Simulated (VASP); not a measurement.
# Adsorption of COS on the (0 0 1) face of PtSe2, part 2 of 2

Aim: how strongly COS binds to the (0 0 1) face of PtSe2, and how it shifts the vacuum level. The molecule starts over a hollow site, flat. The start is a cell from a database of measured crystal structures.

VASP 6.6.1, plane waves and PAW; the level of theory is named at each step.

So far. Step 4 (The free molecule): The run ended after 10 ionic steps, 0.230 eV below its first step, once the forces on the free atoms met EDIFFG = -0.03. Step 4 (The free molecule): Energy at zero smearing: -19.86532 eV.

The database entry behind the starting cell has ideal inner coordinates that were not refined, so it need not match the best structure at ambient conditions.

### 6. Going on with the relaxation

The relaxation goes on from its last finished geometry.

INCAR reads:

```
SYSTEM = Pt4CSe8SO
PREC = Normal
ENCUT = 400
EDIFF = 1E-05
NELM = 120
ISMEAR = 0
SIGMA = 0.05
LREAL = Auto
ALGO = Fast
GGA = PE
NBANDS = 67
LASPH = .TRUE.
LORBIT = 11
LWAVE = .FALSE.
LCHARG = .FALSE.
NCORE = 4
IBRION = 2
NSW = 70
ISIF = 2
EDIFFG = -0.05
POTIM = 0.25
MAXMIX = 40
IDIPOL = 3
LDIPOL = .TRUE.
DIPOL = 0.5 0.5 0.474
ISYM = 0
```

POSCAR reads:

```
Pt4CSe8SO
1.0
    7.4480012092      0.0000000000      0.0000000000
   -3.7240006046      6.4501582546      0.0000000000
    0.0000000000      0.0000000000     20.5310000000
Se Pt O C S
8 4 1 1 1
Selective dynamics
Direct
    0.3333333300      0.1666666700      0.3750426200  F F F
    0.3333333300      0.6666666700      0.3750426200  F F F
    0.8333333300      0.1666666700      0.3750426200  F F F
    0.8333333300      0.6666666700      0.3750426200  F F F
    0.1661465683      0.3338846377      0.5034117110  T T T
    0.1678499708      0.8327214719      0.5030842918  T T T
    0.6669773778      0.3324807696      0.5021682121  T T T
    0.6640058569      0.8329836740      0.5033997243  T T T
    0.0000292194      0.9998929014      0.4396783393  T T T
    0.0004687653      0.5002354964      0.4386492638  T T T
    0.4998201837      0.9999821621      0.4386224290  T T T
    0.4995994812      0.4998044073      0.4391792331  T T T
    0.8089309383      0.6306480248      0.6429297662  T T T
    0.6765864979      0.4710667496      0.6622398953  T T T
    0.4990841905      0.2588641291      0.6877372262  T T T
```

KPOINTS reads:

```
Automatic mesh
0
Gamma
3 3 1
0 0 0
```

PAW data sets: Se, Pt, O, C and S (PBE family, release 64).

Run with:

```
mpirun -np 4 vasp_std
```

The job ended after 6.6 min (4 MPI ranks of Intel Xeon 6975P-C (Granite Rapids), shared host; peak memory 0.92 GiB; 26 min of CPU time).

Relaxation path (22 of 66):

```
step  energy less that of the first step (eV)  largest force (eV/Å)
   1                                   0.0000                0.5620
   4                                  -0.0029                0.0965
   7                                  -0.0043                0.1529
  10                                  -0.0052                0.0990
  13                                  -0.0054                0.1215
  16                                  -0.0070                0.1208
  20                                  -0.0081                0.0654
  23                                  -0.0082                0.2135
  26                                  -0.0092                0.1449
  29                                  -0.0114                0.1866
  32                                  -0.0135                0.3140
  35                                  -0.0152                0.2393
  38                                  -0.0212                0.4433
  41                                  -0.0223                0.5542
  44                                  -0.0268                0.3883
  47                                  -0.0299                0.4704
  51                                  -0.0363                0.3584
  54                                  -0.0379                0.2329
  57                                  -0.0391                0.2300
  60                                  -0.0395                0.0745
  63                                  -0.0403                0.0557
  66                                  -0.0405                0.0259
```

The atoms that moved most (Å):

```
atom      dx      dy     dz  length
 O13   0.014   0.059  0.395   0.400
 C14  -0.036   0.037  0.286   0.291
 S15  -0.091   0.011  0.138   0.165
 Se7   0.001   0.006  0.022   0.023
 Se8   0.017   0.004  0.005   0.019
Pt11   0.002  -0.001  0.015   0.015
 Se6  -0.007   0.003  0.012   0.015
Pt10   0.000  -0.001  0.013   0.013
```

Final coordinates:

```
Se Pt O C S
1.0
     7.44800    0.00000    0.00000
    -3.72400    6.45016    0.00000
     0.00000    0.00000   20.53100
Se Pt O C S
8 4 1 1 1
Direct
  0.33333 0.16667 0.37504
  0.33333 0.66667 0.37504
  0.83333 0.16667 0.37504
  0.83333 0.66667 0.37504
  0.16655 0.33310 0.50372
  0.16714 0.83323 0.50368
  0.66758 0.33336 0.50323
  0.66665 0.83359 0.50364
  0.00003 0.99985 0.43941
  0.00034 0.50010 0.43929
  0.50007 0.99984 0.43933
  0.50006 0.50016 0.43937
  0.81541 0.63981 0.66218
  0.67465 0.47675 0.67617
  0.48766 0.26051 0.69444
```

This step gave:

| Quantity | Value |
| --- | --- |
| electronic cycles | 351 |
| electrons | 104 |
| free energy (TOTEN) | -77.0521 eV |
| Fermi energy | -2.219 eV |
| dipole moment | 0, 0, -0.0511 e·Å |
| gap on the k-mesh | 1.632 eV |
| least direct gap on the k-mesh | 1.706 eV |

The run ended after 66 ionic steps, 0.040 eV below its first step, once the forces on the free atoms met EDIFFG = -0.05.

VASP counts the dipole in electrons times Å, so a positive number points the physical dipole along −c.

### 7. Potential and states with the molecule

A static run like the clean slab's shows how the vacuum level shifts, by charge transfer, by any dipole of the adsorbate and by the slab's own rearrangement.

INCAR reads:

```
SYSTEM = Pt4CSe8SO
PREC = Normal
ENCUT = 400
EDIFF = 1E-06
NELM = 120
ISMEAR = 0
SIGMA = 0.05
LREAL = Auto
ALGO = Fast
GGA = PE
NBANDS = 86
LASPH = .TRUE.
LORBIT = 11
LWAVE = .FALSE.
LCHARG = .TRUE.
NCORE = 4
IDIPOL = 3
LDIPOL = .TRUE.
DIPOL = 0.5 0.5 0.487
LVHAR = .TRUE.
LVACPOTAV = .TRUE.
NEDOS = 1500
```

POSCAR reads:

```
Pt4CSe8SO
1.0
    7.4480012092      0.0000000000      0.0000000000
   -3.7240006046      6.4501582546      0.0000000000
    0.0000000000      0.0000000000     20.5310000000
Se Pt O C S
8 4 1 1 1
Direct
    0.3333333300      0.1666666700      0.3750426200
    0.3333333300      0.6666666700      0.3750426200
    0.8333333300      0.1666666700      0.3750426200
    0.8333333300      0.6666666700      0.3750426200
    0.1665494085      0.3331032604      0.5037206741
    0.1671385830      0.8332310664      0.5036786656
    0.6675846239      0.3333614772      0.5032334059
    0.6666541247      0.8335923904      0.5036396125
    0.0000309145      0.9998521383      0.4394053504
    0.0003407308      0.5001048517      0.4392901457
    0.5000721034      0.9998409009      0.4393347997
    0.5000552687      0.5001648142      0.4393716047
    0.8154076888      0.6398099691      0.6621830288
    0.6746505912      0.4767511900      0.6761739115
    0.4876563457      0.2605089517      0.6944422823
```

KPOINTS is that of step 6.

Run with:

```
mpirun -np 4 vasp_std
```

The job ended after 33 s (4 MPI ranks; peak memory 0.87 GiB).

Numbers from this step:

```yaml
electronic_cycles: 24
fermi_energy: -2.305 eV
dipole_moment: 0, 0, -0.05291 e·Å
vacuum_levels: 2.959, 3.158 eV
ionisation_potentials_of_the_upper_and_lower_face: 5.490, 5.689 eV
electron_affinities_of_the_upper_and_lower_face: 3.858, 4.057 eV
```

The density of states has structure finer than the step of the table below, so its rows give means over 1 eV, whole bins alone (the curve runs from -12.0 to 9.52 eV). Peaks (eV: height): total -6.1: 42.8, -4.8: 43.1, -1.9: 41.3, 1.8: 56.4; Se s -4.8: 0.683, -4.5: 0.759, -3.5: 0.761, 1.8: 1.20; Se p -1.4: 12.1, -0.6: 12.7, -0.1: 12.7, 1.8: 17.6; Pt s -5.6: 4.34, 5.0: 2.15, 5.6: 4.94, 6.3: 3.34; Pt p -1.4: 2.46, -0.6: 2.20, -0.1: 1.70, 6.3: 1.86.

Means over bins of 0.092 eV. Table of density of states by energy, zero at the valence-band top; means over each step; 7 of 12 lines; values in states/eV/cell:

```
energy (eV)   total     Se s     Se p     Pt s     Pt p     Pt d      O s
         -9       0        0        0        0        0        0        0
         -8    2.00   5.5e-5   1.6e-4   2.8e-5        0   4.6e-5    0.279
         -7       0        0        0        0        0        0        0
         -6    9.29   0.0512    0.858    0.612   0.0146    0.640   0.0360
         -5    16.2    0.220     3.70    0.560    0.255     7.59   3.8e-4
         -4    11.8    0.226     2.63    0.362    0.361     5.14   1.4e-4
         -3    8.30    0.112     1.22    0.100    0.164     5.18   6.7e-6
         -2    17.0    0.193     1.93    0.584    0.363     7.72   7.0e-5
         -1    13.4    0.109     4.59   0.0458    0.907     4.22   3.4e-4
          0    6.09  0.00598     2.98  0.00100    0.342    0.892   5.5e-4
          1  0.0232   1.0e-3  0.00630        0   5.3e-4  0.00765   2.1e-6
          2    12.4    0.315     3.97   0.0189   0.0688     4.11   8.4e-4
          3    5.09  0.00106     1.62   6.1e-4  0.00757     1.11   4.3e-5
          4    2.82   0.0143  0.00877   0.0107   6.1e-4  0.00409  0.00273
          5    5.86    0.141    0.360    0.697    0.116    0.102   0.0289
          6    13.3    0.269    0.975     1.24    0.410    0.184   0.0219
          7    12.7    0.288    0.536    0.242    0.394    0.145   0.0120
          8    15.6    0.201    0.643   0.0713    0.874    0.226   0.0105
          9   0.466  0.00828   0.0203  0.00226   0.0234  0.00639   1.6e-4
```

Zero at the Fermi level. The planar average of the electrostatic potential by height:

```
height (Å)  planar average of the electrostatic potential (eV)
       0.0                                                5.46
       0.5                                                5.47
       1.0                                                5.47
       1.5                                                5.47
       2.0                                                5.47
       2.5                                                5.47
       3.0                                                5.47
       3.5                                                5.46
       4.0                                                5.46
       4.5                                                5.46
       5.0                                                5.45
       5.5                                                5.39
       6.0                                                5.16
       6.5                                                4.17
       7.0                                              -0.380
       7.5                                               -6.63
       8.0                                               -7.92
       8.5                                               -8.72
       9.0                                               -11.1
       9.5                                               -8.92
      10.0                                               -8.02
      10.5                                               -6.77
      11.0                                               -1.08
      11.5                                                4.02
      12.0                                                5.10
      12.5                                                5.25
      13.0                                                4.67
      13.5                                                2.01
      14.0                                              0.0382
      14.5                                                1.60
      15.0                                                4.26
      15.5                                                5.06
      16.0                                                5.22
      16.5                                                5.26
      17.0                                                5.26
      17.5                                                5.27
      18.0                                                5.27
      18.5                                                5.27
      19.0                                                5.27
      19.5                                                5.27
      20.0                                                5.29
```

Density of states in the PAW spheres, an atom over height of the layer and energy from the Fermi level.

Ten even steps from '_' (0.00 states/eV) to '@' (4.86 states/eV), each cell a mean:
```
____________
____________
......______
..::..______
__::________
__::________
__..__..__==
__##__..__--
__::________
__::________
__==________
..==..______
__::________
__--________
..**..______
__::________
__..________
______@@++==
____________
____________
____________
____________
```
Columns: height of the layer (Å) from 7.7 to 14.3 (not evenly spaced); rows upwards: energy from the Fermi level (eV) from -7.9 to 0.5.

Valence density in the ca plane at fractional y = 0.477, with atoms of Pt and C within 0.2 Å of it. It is the smooth field of the valence electrons, not physical close to the nuclei.

Values in e/Å³, 11 rows by 16 columns, each cell a mean:
```
0.0 0.0 0.0 0.0 0.0 0.0 0.6 2.3 0.8 0.1 0.0 0.0 0.0 0.0 0.0 0.0
0.0 0.0 0.0 0.0 0.0 0.1 0.3 0.7 0.4 0.2 0.0 0.0 0.1 0.0 0.0 0.0
0.0 0.0 0.0 0.0 0.0 0.1 0.2 0.2 0.4 0.3 0.0 0.2 0.8 0.1 0.0 0.0
0.0 0.0 0.0 0.0 0.0 0.1 0.2 0.3 0.4 0.2 0.0 0.4 1.4 0.3 0.0 0.0
0.0 0.0 0.0 0.0 0.0 0.1 0.4 1.5 0.5 0.1 0.0 0.2 0.7 0.2 0.0 0.0
0.0 0.0 0.0 0.0 0.0 0.0 0.7 2.8 0.9 0.1 0.0 0.0 0.1 0.0 0.0 0.0
0.0 0.0 0.0 0.0 0.0 0.1 0.4 1.4 0.5 0.1 0.0 0.0 0.0 0.0 0.0 0.0
0.0 0.0 0.0 0.0 0.0 0.1 0.2 0.3 0.4 0.2 0.0 0.0 0.0 0.0 0.0 0.0
0.0 0.0 0.0 0.0 0.0 0.1 0.2 0.2 0.4 0.3 0.0 0.0 0.0 0.0 0.0 0.0
0.0 0.0 0.0 0.0 0.0 0.1 0.3 0.7 0.4 0.2 0.0 0.0 0.0 0.0 0.0 0.0
0.0 0.0 0.0 0.0 0.0 0.0 0.6 2.4 0.8 0.1 0.0 0.0 0.0 0.0 0.0 0.0
```
Columns run along c (16.0 Å, from fractional 0.08 to 0.86 of the cell), rows up along a (7.4 Å). Atoms in or near the plane, at fractional coordinates: Pt at (0.44, 0.00), Pt at (0.44, 0.50), C at (0.68, 0.67).

Electrostatic potential energy in the ca plane at fractional y = 0.477, with atoms of Pt and C within 0.2 Å of it. With pseudopotentials it is smooth inside the atoms' cores, unlike the true potential.

Values in eV, 11 rows by 16 columns, each cell a mean:
```
  3   3   2  -7 -42 -23   1   3   3   3   3   3   3   3   3   3
  3   3   2  -1 -13  -6  -1   2   2   1   2   3   3   3   3   3
  3   3   1  -2   0  -7  -6   2  -1 -20  -2   3   3   3   3   3
  3   3   1  -1  -3  -5  -3   2  -6 -37  -7   3   3   3   3   3
  3   3   2  -3 -33 -15   1   2  -1 -15  -1   3   3   3   3   3
  3   3   2  -9 -44 -26   2   3   2   1   2   3   3   3   3   3
  3   3   2  -3 -32 -14   1   3   3   3   3   3   3   3   3   3
  3   3   1  -1  -2  -5  -3   2   3   3   3   3   3   3   3   3
  3   3   1  -2   0  -6  -6   2   3   3   3   3   3   3   3   3
  3   3   2  -1 -15  -7  -1   3   3   3   3   3   3   3   3   3
  3   3   2  -7 -43 -23   1   3   3   3   3   3   3   3   3   3
```
Columns run along c (16.0 Å, from fractional 0.22 to 1.00 of the cell; values clipped at the 3rd and 97th percentile), rows up along a (7.4 Å). Atoms in or near the plane, at fractional coordinates: Pt at (0.44, 0.00), Pt at (0.44, 0.50), C at (0.68, 0.67).

The map of layer states is cut here 0.5 eV above the Fermi level, so it leaves out the states above that.

At the end the adsorbate's closest contact with the slab is C-Se at 3.70 Å, 1.04 Å to the side of the slab's atom, and its lowest atom lies 3.25 Å above the highest atom of the slab.

The vacuum level lies 5.49 eV above the highest filled level at the upper face; the two faces differ by 0.20 eV, the step that the slab's dipole of -0.053 e·Å makes.

VASP counts the dipole in electrons times Å, so a positive number points the physical dipole along −c.

The program found no field-free point at its default tolerance, but its printed level agrees with the flat part of the planar average.

### 8. Derived quantities

This step: slab, PBE; plane waves and PAW (VASP 6.6.1).

Derived from the runs above.

Numbers from this step:

* adsorption energy: -0.01471 eV
* highest filled level below the vacuum, with the molecule: 5.490 eV
* shortest molecule-surface distance: 3.701 Å
* nearest pair: C-Se
* change of that level's depth: -0.2002 eV
* ionisation potential at the upper face: 5.690 eV

Adsorption energy = -77.052 eV (slab with the molecule) less -57.172 eV (clean slab) less -19.865 eV (free molecule), all at zero smearing; the cell's area is 48.0 Å².

### 9. Results

* adsorption energy: -0.0147 eV
* shortest molecule-surface distance: 3.70 Å
* nearest pair: C-Se
* highest filled level below the vacuum, with the molecule: 5.49 eV
* change of that level's depth: -0.200 eV

COS binds by 0.01 eV, with C-Se at 3.70 Å as the closest contact, and the energy to take an electron out through the upper face falls by 0.20 eV. At the end the adsorbate's closest contact with the slab is C-Se at 3.70 Å, 1.04 Å to the side of the slab's atom, and its lowest atom lies 3.25 Å above the highest atom of the slab. The most stretched bond, C-O, goes from 1.18 Å in the free molecule to 1.18 Å, so the molecule stays whole. The closest contact is 1.89 times the sum of the covalent radii, too long for a chemical bond. All runs with the molecule are without spin. The energy includes any attraction or repulsion between the molecule and its images. The functional lacks long-range dispersion, so weak binding is likely underestimated. The energy holds no zero-point or thermal part and belongs to this coverage, this thin slab and the geometry reached, which no test shows to be a minimum. Semilocal band edges put the ionisation potential too low and the gap too small. Spin-orbit coupling is left out, which matters for the heavy elements here. The cell in the plane was kept as given and was not relaxed here. The slab has a gap, so the level below the vacuum is counted from the highest filled level. The slab is a single thin layer, with no crystal below it.

[Lines on the potential files, build, host, timing and source positions are cut from VASP's logs without a mark.]

[Logs are printed without paths, hosts, clocks, repeated set-up lines and the standing remarks that a program may print on its own settings, such as how far it seeks lower states.]

[Hosts, paths, dates, database ids (printed as entryN), source tags and the programs' standing remarks are cut or masked in the printed files.]

[Runs that stopped without an error message from VASP are left out.]

[In band tables of VASP the shares of atoms and orbitals are scaled to a sum of 1 inside the atoms' spheres.]
